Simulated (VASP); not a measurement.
# BAs in VASP: notebook

BAs is run at these levels: PBE; tasks: single point.

Everything below comes from runs of VASP 6.6.1. Logs are shortened: lines on timing, memory, paths and dates and some standing lists are left out, and cuts for length are marked.

**1. The cell of the first run**

It takes space group F-43m (No. 216, cubic). The conventional cell has a = 4.777 Å, b = 4.777 Å, c = 4.777 Å, α = 90.00°, β = 90.00°, γ = 90.00°. B (site symmetry -43m) has 4 As at 2.07 Å within 2.7 Å. Within 2.7 Å of As (site symmetry -43m) lie 4 B at 2.07 Å.

**2. Single point, PBE**

INCAR reads:

```
PREC = Accurate ; ENCUT = 500
EDIFF = 1E-6 ; ISMEAR = -1
SIGMA = 0.02 ; LREAL = F
LASPH = T ; NELM = 120
ALGO = Normal ; ISIF = 2
LWAVE = F ; LCHARG = F
GGA = PE ; NBANDS = 11
GGA_COMPAT = F
```

KPOINTS reads:

```
regular mesh
0
Gamma
  8 8 8
```

POSCAR reads:

```
BAs
1.0
    0.0000000000      2.3885000000      2.3885000000
    2.3885000000      0.0000000000      2.3885000000
    2.3885000000      2.3885000000      0.0000000000
B As
1 1
Direct
    0.0000000000      0.0000000000      0.0000000000
    0.2500000000      0.2500000000      0.2500000000
```

Potentials or basis: VASP PAW PBE potentials, release 64 (B, As).

Run with:

```console
$ cat potpaw_PBE.64/B/POTCAR potpaw_PBE.64/As/POTCAR > POTCAR
$ mpirun -np 1 vasp_std > vasp.out
```

OUTCAR:

```text
PREC = Accurate
   ENCUT = 500
   EDIFF = 1E-6
   ISMEAR = -1
   LREAL = F
   LASPH = T
   NELM = 120
   ISIF = 2
   GGA = PE

 ion  position               nearest neighbor table
   1  0.000  0.000  0.000-   2 2.07   2 2.07   2 2.07   2 2.07
   2  0.250  0.250  0.250-   1 2.07   1 2.07   1 2.07   1 2.07

  LATTYP: Found a face centered cubic cell.
 ALAT       =     4.7770000000

  Lattice vectors:

 A1 = (   0.0000000000,   2.3885000000,   2.3885000000)
 A2 = (   2.3885000000,   0.0000000000,   2.3885000000)
 A3 = (   2.3885000000,   2.3885000000,   0.0000000000)

Analysis of symmetry for initial positions (statically):
=====================================================================
 Subroutine PRICEL returns:
 Original cell was already a primitive cell.

 Routine SETGRP: Setting up the symmetry group for a
 face centered cubic supercell.

 Subroutine GETGRP returns: Found 24 space group operations
 (whereof 24 operations were pure point group operations)
 out of a pool of 48 trial point group operations.

The static configuration has the point symmetry T_d .

Analysis of symmetry for dynamics (positions and initial velocities):
=====================================================================
 Subroutine PRICEL returns:
 Original cell was already a primitive cell.

 Routine SETGRP: Setting up the symmetry group for a
 face centered cubic supercell.

 Subroutine GETGRP returns: Found 24 space group operations
 (whereof 24 operations were pure point group operations)
 out of a pool of 48 trial point group operations.

The dynamic configuration has the point symmetry T_d .

 Subroutine INISYM returns: Found 24 space group operations
 (whereof 24 operations are pure point group operations),
 and found     1 'primitive' translations

----------------------------------------------------------------------------------------

                                     Primitive cell

  volume of cell :      27.2525

  direct lattice vectors                    reciprocal lattice vectors
     0.000000000  2.388500000  2.388500000    -0.209336404  0.209336404  0.209336404
     2.388500000  0.000000000  2.388500000     0.209336404 -0.209336404  0.209336404
     2.388500000  2.388500000  0.000000000     0.209336404  0.209336404 -0.209336404

  length of vectors
     3.377849094  3.377849094  3.377849094     0.362581287  0.362581287  0.362581287

  position of ions in fractional coordinates (direct lattice)
     0.000000000  0.000000000  0.000000000
[... 80 lines left out ...]
   EDIFFG = 0.1E-04   stopping-criterion for IOM
   NSW    =      0    number of steps for IOM
   IBRION =     -1    ionic relax: 0-MD 1-quasi-New 2-CG
   NFREE  =      0    steps in history (QN), initial steepest desc. (CG)
   ISIF   =      2    stress and relaxation
   ISYM   =      2    0-nonsym 1-usesym 2-fastsym
   POTIM  = 0.5000    time-step for ionic-motion
   TEBEG  =    0.0;   TEEND  =   0.0 temperature during run
   PSTRESS=    0.0 pullay stress
   NELECT =       8.0000    total number of electrons
   NUPDOWN=      -1.0000    fix difference up-down
   EMIN   =  10.00;   EMAX   =-10.00  energy-range for DOS
   EFERMI =   0.00;   METHOD = LEGACY
   ISMEAR =    -1;   SIGMA  =   0.02  broadening in eV -4-tet -1-fermi 0-gaus
   EFERMI_NEDOS =   21; number of points for ismear=-14 and -15
   IALGO  =     38    algorithm
   IMIX   =      4    mixing-type and parameters
     AMIX     =   0.40;   BMIX     =  1.00
     AMIX_MAG =   1.60;   BMIX_MAG =  1.00
  volume/ion in A,a.u.               =      13.63        91.95
  Fermi-wavevector in a.u.,A,eV,Ry     =   1.088018  2.056057 16.106360  1.183784
  Thomas-Fermi vector in A             =   2.224191
   LORBIT       =      0    0 simple, 1 ext, 2 COOP (PROOUT), +10 PAW based schemes
   GGA     = PE    functional components
   LHFCALC =     F    Hartree Fock is set to
   AEXX    =    0.0000 exact exchange contribution
   IVDW    =     0    specifies the selected vdW correction
   LEPSILON=     F    determine dielectric tensor
   LRPA    =     F    only Hartree local field effects (RPA)
 non-spin polarized calculation
  energy-cutoff  :      500.00
  volume of cell :       27.25
 maximum number of plane-waves:       701
 NGX is ok and might be reduce to    28
   NGX = 13   NGY = 13   NGZ = 13

 number of electron       8.0000000 magnetization

 Free energy of the ion-electron system (eV)
  ---------------------------------------------------
  ext. energy  EPLUGINS =         0.00000000
  ---------------------------------------------------
  free energy    TOTEN  =       -11.40395252 eV

  energy without entropy =      -11.40395252  energy(sigma->0) =      -11.40395252

 E-fermi :   6.6027     XC(G=0): -10.5838

 val. band max:        6.1273001457   @ k =   0.0000   0.0000   0.0000
 cond. band min:       7.3160385690   @ k =   0.3750   0.3750   0.0000
 fundamental gap:      1.1887384233
 Fermi energy:         6.6026598848

 k-point     1 :       0.0000    0.0000    0.0000
  band No.  band energies     occupation
      1      -9.2743      2.00000
      2       6.1273      2.00000
      3       6.1273      2.00000
      4       6.1273      2.00000
      5       9.4034      0.00000
      6       9.4034      0.00000
      7       9.4034      0.00000
      8      10.8141      0.00000
      9      15.7098      0.00000
     10      19.0772      0.00000
     11      19.0772      0.00000
[... 309 lines left out ...]
 k-point    24 :      -0.3750    0.2500    0.1250
  band No.  band energies     occupation
      1      -5.8286      2.00000
      2      -2.1636      2.00000
      3       1.5665      2.00000
      4       3.0539      2.00000
      5      10.0943      0.00000
      6      10.8891      0.00000
      7      13.5853      0.00000
      8      15.1527      0.00000
      9      16.4838      0.00000
     10      20.3147      0.00000
     11      21.3732      0.00000

 [... further k-points ...]
[... 5 lines left out ...]
  --------------------------------------------------------------------------------------
  -------------------------------------------------------------------------------------
  Total        0.5832846      0.5832846      0.5832846      0.0000000      0.0000000      0.0000000
  in kB       34.2914133     34.2914133     34.2914133      0.0000000      0.0000000      0.0000000
  external PRESSURE =      34.2914133 kB  Pullay stress =       0.0000000 kB

 VOLUME and BASIS-vectors are now :
 -----------------------------------------------------------------------------
  energy-cutoff  :      500.00
  volume of cell :       27.25
      direct lattice vectors                 reciprocal lattice vectors
     0.000000000  2.388500000  2.388500000    -0.209336404  0.209336404  0.209336404
     2.388500000  0.000000000  2.388500000     0.209336404 -0.209336404  0.209336404
     2.388500000  2.388500000  0.000000000     0.209336404  0.209336404 -0.209336404

 POSITION                                       TOTAL-FORCE (eV/Angst)
 -----------------------------------------------------------------------------------
      0.00000      0.00000      0.00000         0.000000     -0.000000     -0.000000
      1.19425      1.19425      1.19425        -0.000000      0.000000      0.000000
 -----------------------------------------------------------------------------------
    total drift:                               -0.000000     -0.000000     -0.000000

  FREE ENERGIE OF THE ION-ELECTRON SYSTEM (eV)
  ---------------------------------------------------
  free  energy   TOTEN  =       -11.4039525163 eV

  energy  without entropy=      -11.4039525163  energy(sigma->0) =      -11.40395252
```

stdout:

```text
POSCAR found type information on POSCAR B As
 POSCAR found :  2 types and       2 ions
 scaLAPACK will be used
 LDA part: xc-table for (Slater+PW92), standard interpolation
 POSCAR, INCAR and KPOINTS ok, starting setup
 FFT: planning ... GRIDC
 FFT: planning ... GRID_SOFT
 FFT: planning ... GRID
 WAVECAR not read
 entering main loop
```

Run time: 18 s. Hardware: 1 thread of Intel Xeon 8259CL, shared host; peak memory 0.16 GiB.

What came out:

| Property | Result |
| --- | --- |
| Free energy | -11.4040 eV |
| Pressure | 3.4 GPa |
| Band gap on the k mesh | 1.19 eV, indirect (least direct gap 3.28 eV) |

Levels at points of the mesh, in eV from the valence-band top:
| k point | band 1 | band 2 | band 3 | band 4 | band 5 | band 6 | band 7 | band 8 | band 9 |
| --- | --- | --- | --- | --- | --- | --- | --- | --- | --- |
| (0.00, 0.00, 0.00) | -15.40 | 0.00 | 0.00 | 0.00 | 3.28 | 3.28 | 3.28 | 4.69 | 9.58 |
| (0.50, 0.00, 0.00) | -12.53 | -8.79 | -1.82 | -1.82 | 2.69 | 4.78 | 4.78 | 8.86 | 12.72 |
| (0.50, 0.50, 0.00) | -11.21 | -8.53 | -4.08 | -4.08 | 1.43 | 1.44 | 11.37 | 11.37 | 12.86 |

A k mesh can miss the band edges. As with any semilocal functional, this PBE gap is likely too small.

**3. Single point, PBE**

INCAR reads:

```
  ALGO = Normal
  EDIFF = 1E-6
  ENCUT = 500
  GGA = PE
  GGA_COMPAT = False
  ISIF = 2
  ISMEAR = -1
  LASPH = True
  LCHARG = False
  LREAL = False
  LWAVE = False
  NBANDS = 11
  NELM = 120
  PREC = Accurate
  SIGMA = 0.02
```

KPOINTS reads:

```
k-points
0
Gamma
  8 8 8
```

POSCAR reads:

```
BAs
1.0
   -0.0119425000      2.3885000000      2.3885000000
    2.3885000000     -0.0119425000      2.3885000000
    2.3765575000      2.3765575000      0.0000000000
B As
1 1
Direct
    0.0000000000      0.0000000000      0.0000000000
    0.2500000000      0.2500000000      0.2500000000
```

Potentials or basis: VASP PAW PBE potentials, release 64 (B, As).

Run with:

```console
$ cat potpaw_PBE.64/B/POTCAR potpaw_PBE.64/As/POTCAR > POTCAR
$ mpirun -np 1 vasp_std > vasp.out
```

It took 51 s on 1 thread of Intel Xeon 8259CL, shared host; peak memory 0.17 GiB.

It converged, with:

```yaml
Free_energy: -11.4025 eV
Pressure: 3.4 GPa
Largest_force: 0.076 eV/Å
Band_gap_on_the_k_mesh: 1.17 eV, indirect (least direct gap 3.17 eV)
```

Forces on the atoms (eV/Å):
```
B    0.000  0.000 -0.076
As   0.000  0.000  0.076
```

Stress tensor (GPa, compression positive):
```
3.45 1.71 0.00
1.71 3.45 0.00
0.00 0.00 3.44
```

Levels at points of the mesh, in eV from the valence-band top:
| k point | band 1 | band 2 | band 3 | band 4 | band 5 | band 6 | band 7 | band 8 |
| --- | --- | --- | --- | --- | --- | --- | --- | --- |
| (0.00, 0.00, 0.00) | -15.41 | -0.02 | -0.01 | 0.00 | 3.17 | 3.25 | 3.37 | 4.69 |
| (0.50, 0.00, 0.00) | -12.58 | -8.79 | -1.80 | -1.80 | 2.74 | 4.74 | 4.85 | 8.88 |
| (0.50, 0.50, 0.00) | -11.22 | -8.54 | -4.16 | -4.02 | 1.33 | 1.52 | 11.34 | 11.37 |
| (0.00, 0.00, 0.50) | -12.50 | -8.81 | -1.87 | -1.86 | 2.62 | 4.70 | 4.80 | 8.83 |
| (0.50, 0.00, 0.50) | -11.22 | -8.54 | -4.09 | -4.09 | 1.42 | 1.43 | 11.35 | 11.35 |

A k mesh can miss the band edges.

**4. Single point, PBE**

INCAR reads:

```
PREC = Accurate
ENCUT = 500
EDIFF = 1E-6
ISMEAR = -1
SIGMA = 0.02
LREAL = F
LASPH = T
NELM = 120
ALGO = Normal
ISIF = 2
LWAVE = F
LCHARG = T
GGA = PE
LELF = T
LVHAR = T
NBANDS = 11
GGA_COMPAT = F
```

KPOINTS reads:

```
Automatic mesh
0
Gamma
  8 8 8
```

POSCAR reads:

```
BAs
1.0
   -0.0059712500      2.3885000000      2.3885000000
    2.3885000000     -0.0059712500      2.3885000000
    2.3825287500      2.3825287500      0.0000000000
B As
1 1
Direct
    0.0000000000      0.0000000000      0.0000000000
    0.2500000000      0.2500000000      0.2500000000
```

Run with:

```console
$ cat potpaw_PBE.64/B/POTCAR potpaw_PBE.64/As/POTCAR > POTCAR
$ mpirun -np 1 vasp_std > vasp.out
```

Wall time 51 s (1 thread of Intel Xeon 8259CL, shared host); peak memory 0.17 GiB.

It converged, with:

```yaml
Free_energy: -11.4036 eV
Pressure: 3.4 GPa
Largest_force: 0.038 eV/Å
Band_gap_on_the_k_mesh: 1.18 eV, indirect (least direct gap 3.22 eV)
```

Forces on the atoms (eV/Å):
```
B    0.000  0.000 -0.038
As   0.000  0.000  0.038
```

Stress tensor (GPa, compression positive):
```
3.44 0.86 0.00
0.86 3.44 0.00
0.00 0.00 3.43
```

Levels at points of the mesh, in eV from the valence-band top:
```tsv
k point	band 1	band 2	band 3	band 4	band 5	band 6	band 7	band 8
(0.00, 0.00, 0.00)	-15.41	-0.01	-0.01	0.00	3.22	3.27	3.32	4.69
(0.50, 0.00, 0.00)	-12.55	-8.79	-1.81	-1.81	2.72	4.76	4.81	8.87
(0.50, 0.50, 0.00)	-11.22	-8.54	-4.12	-4.05	1.38	1.48	11.35	11.37
(0.00, 0.00, 0.50)	-12.52	-8.80	-1.84	-1.84	2.66	4.74	4.79	8.85
(0.50, 0.00, 0.50)	-11.22	-8.54	-4.09	-4.09	1.42	1.44	11.36	11.36
```

A k mesh can miss the band edges.

**5. Single point, PBE**

INCAR reads:

```
SYSTEM = BAs
  PREC = Accurate
  ENCUT = 500
  EDIFF = 1E-6
  ISMEAR = -1
  SIGMA = 0.02
  LREAL = .FALSE.
  LASPH = .TRUE.
  NELM = 120
  ALGO = Normal
  ISIF = 2
  LWAVE = .FALSE.
  LCHARG = .FALSE.
  GGA = PE
  NBANDS = 11
  GGA_COMPAT = .FALSE.
```

KPOINTS reads:

```
regular mesh
0
G
  8 8 8
  0 0 0
```

POSCAR reads:

```
BAs
1.0
    0.0059712500      2.3885000000      2.3885000000
    2.3885000000      0.0059712500      2.3885000000
    2.3944712500      2.3944712500      0.0000000000
B As
1 1
Direct
    0.0000000000      0.0000000000      0.0000000000
    0.2500000000      0.2500000000      0.2500000000
```

Run with:

```console
$ cat potpaw_PBE.64/B/POTCAR potpaw_PBE.64/As/POTCAR > POTCAR
$ mpirun -np 1 vasp_std > vasp.out
```

Wall time 52 s (1 thread of Intel Xeon 8259CL, shared host); peak memory 0.17 GiB.

Results (log left out):

```yaml
Free_energy: -11.4036 eV
Pressure: 3.4 GPa
Largest_force: 0.038 eV/Å
Band_gap_on_the_k_mesh: 1.18 eV, indirect (least direct gap 3.22 eV)
```

Forces on the atoms (eV/Å):
```
B    0.000  0.000  0.038
As   0.000  0.000 -0.038
```

Stress tensor (GPa, compression positive):
```
 3.44 -0.86  0.00
-0.86  3.44  0.00
 0.00  0.00  3.43
```

Levels at points of the mesh, in eV from the valence-band top:
```tsv
k point	band 1	band 2	band 3	band 4	band 5	band 6	band 7	band 8	band 9
(0.00, 0.00, 0.00)	-15.41	-0.01	-0.01	0.00	3.22	3.27	3.32	4.69	9.58
(0.50, 0.00, 0.00)	-12.52	-8.80	-1.84	-1.84	2.66	4.74	4.79	8.85	12.71
(0.50, 0.50, 0.00)	-11.22	-8.54	-4.12	-4.05	1.38	1.48	11.35	11.37	12.86
(0.00, 0.00, 0.50)	-12.55	-8.79	-1.81	-1.81	2.72	4.76	4.81	8.87	12.71
(0.50, 0.00, 0.50)	-11.22	-8.54	-4.09	-4.09	1.42	1.44	11.36	11.36	12.86
```

(Part 1 of 2 ends here.)
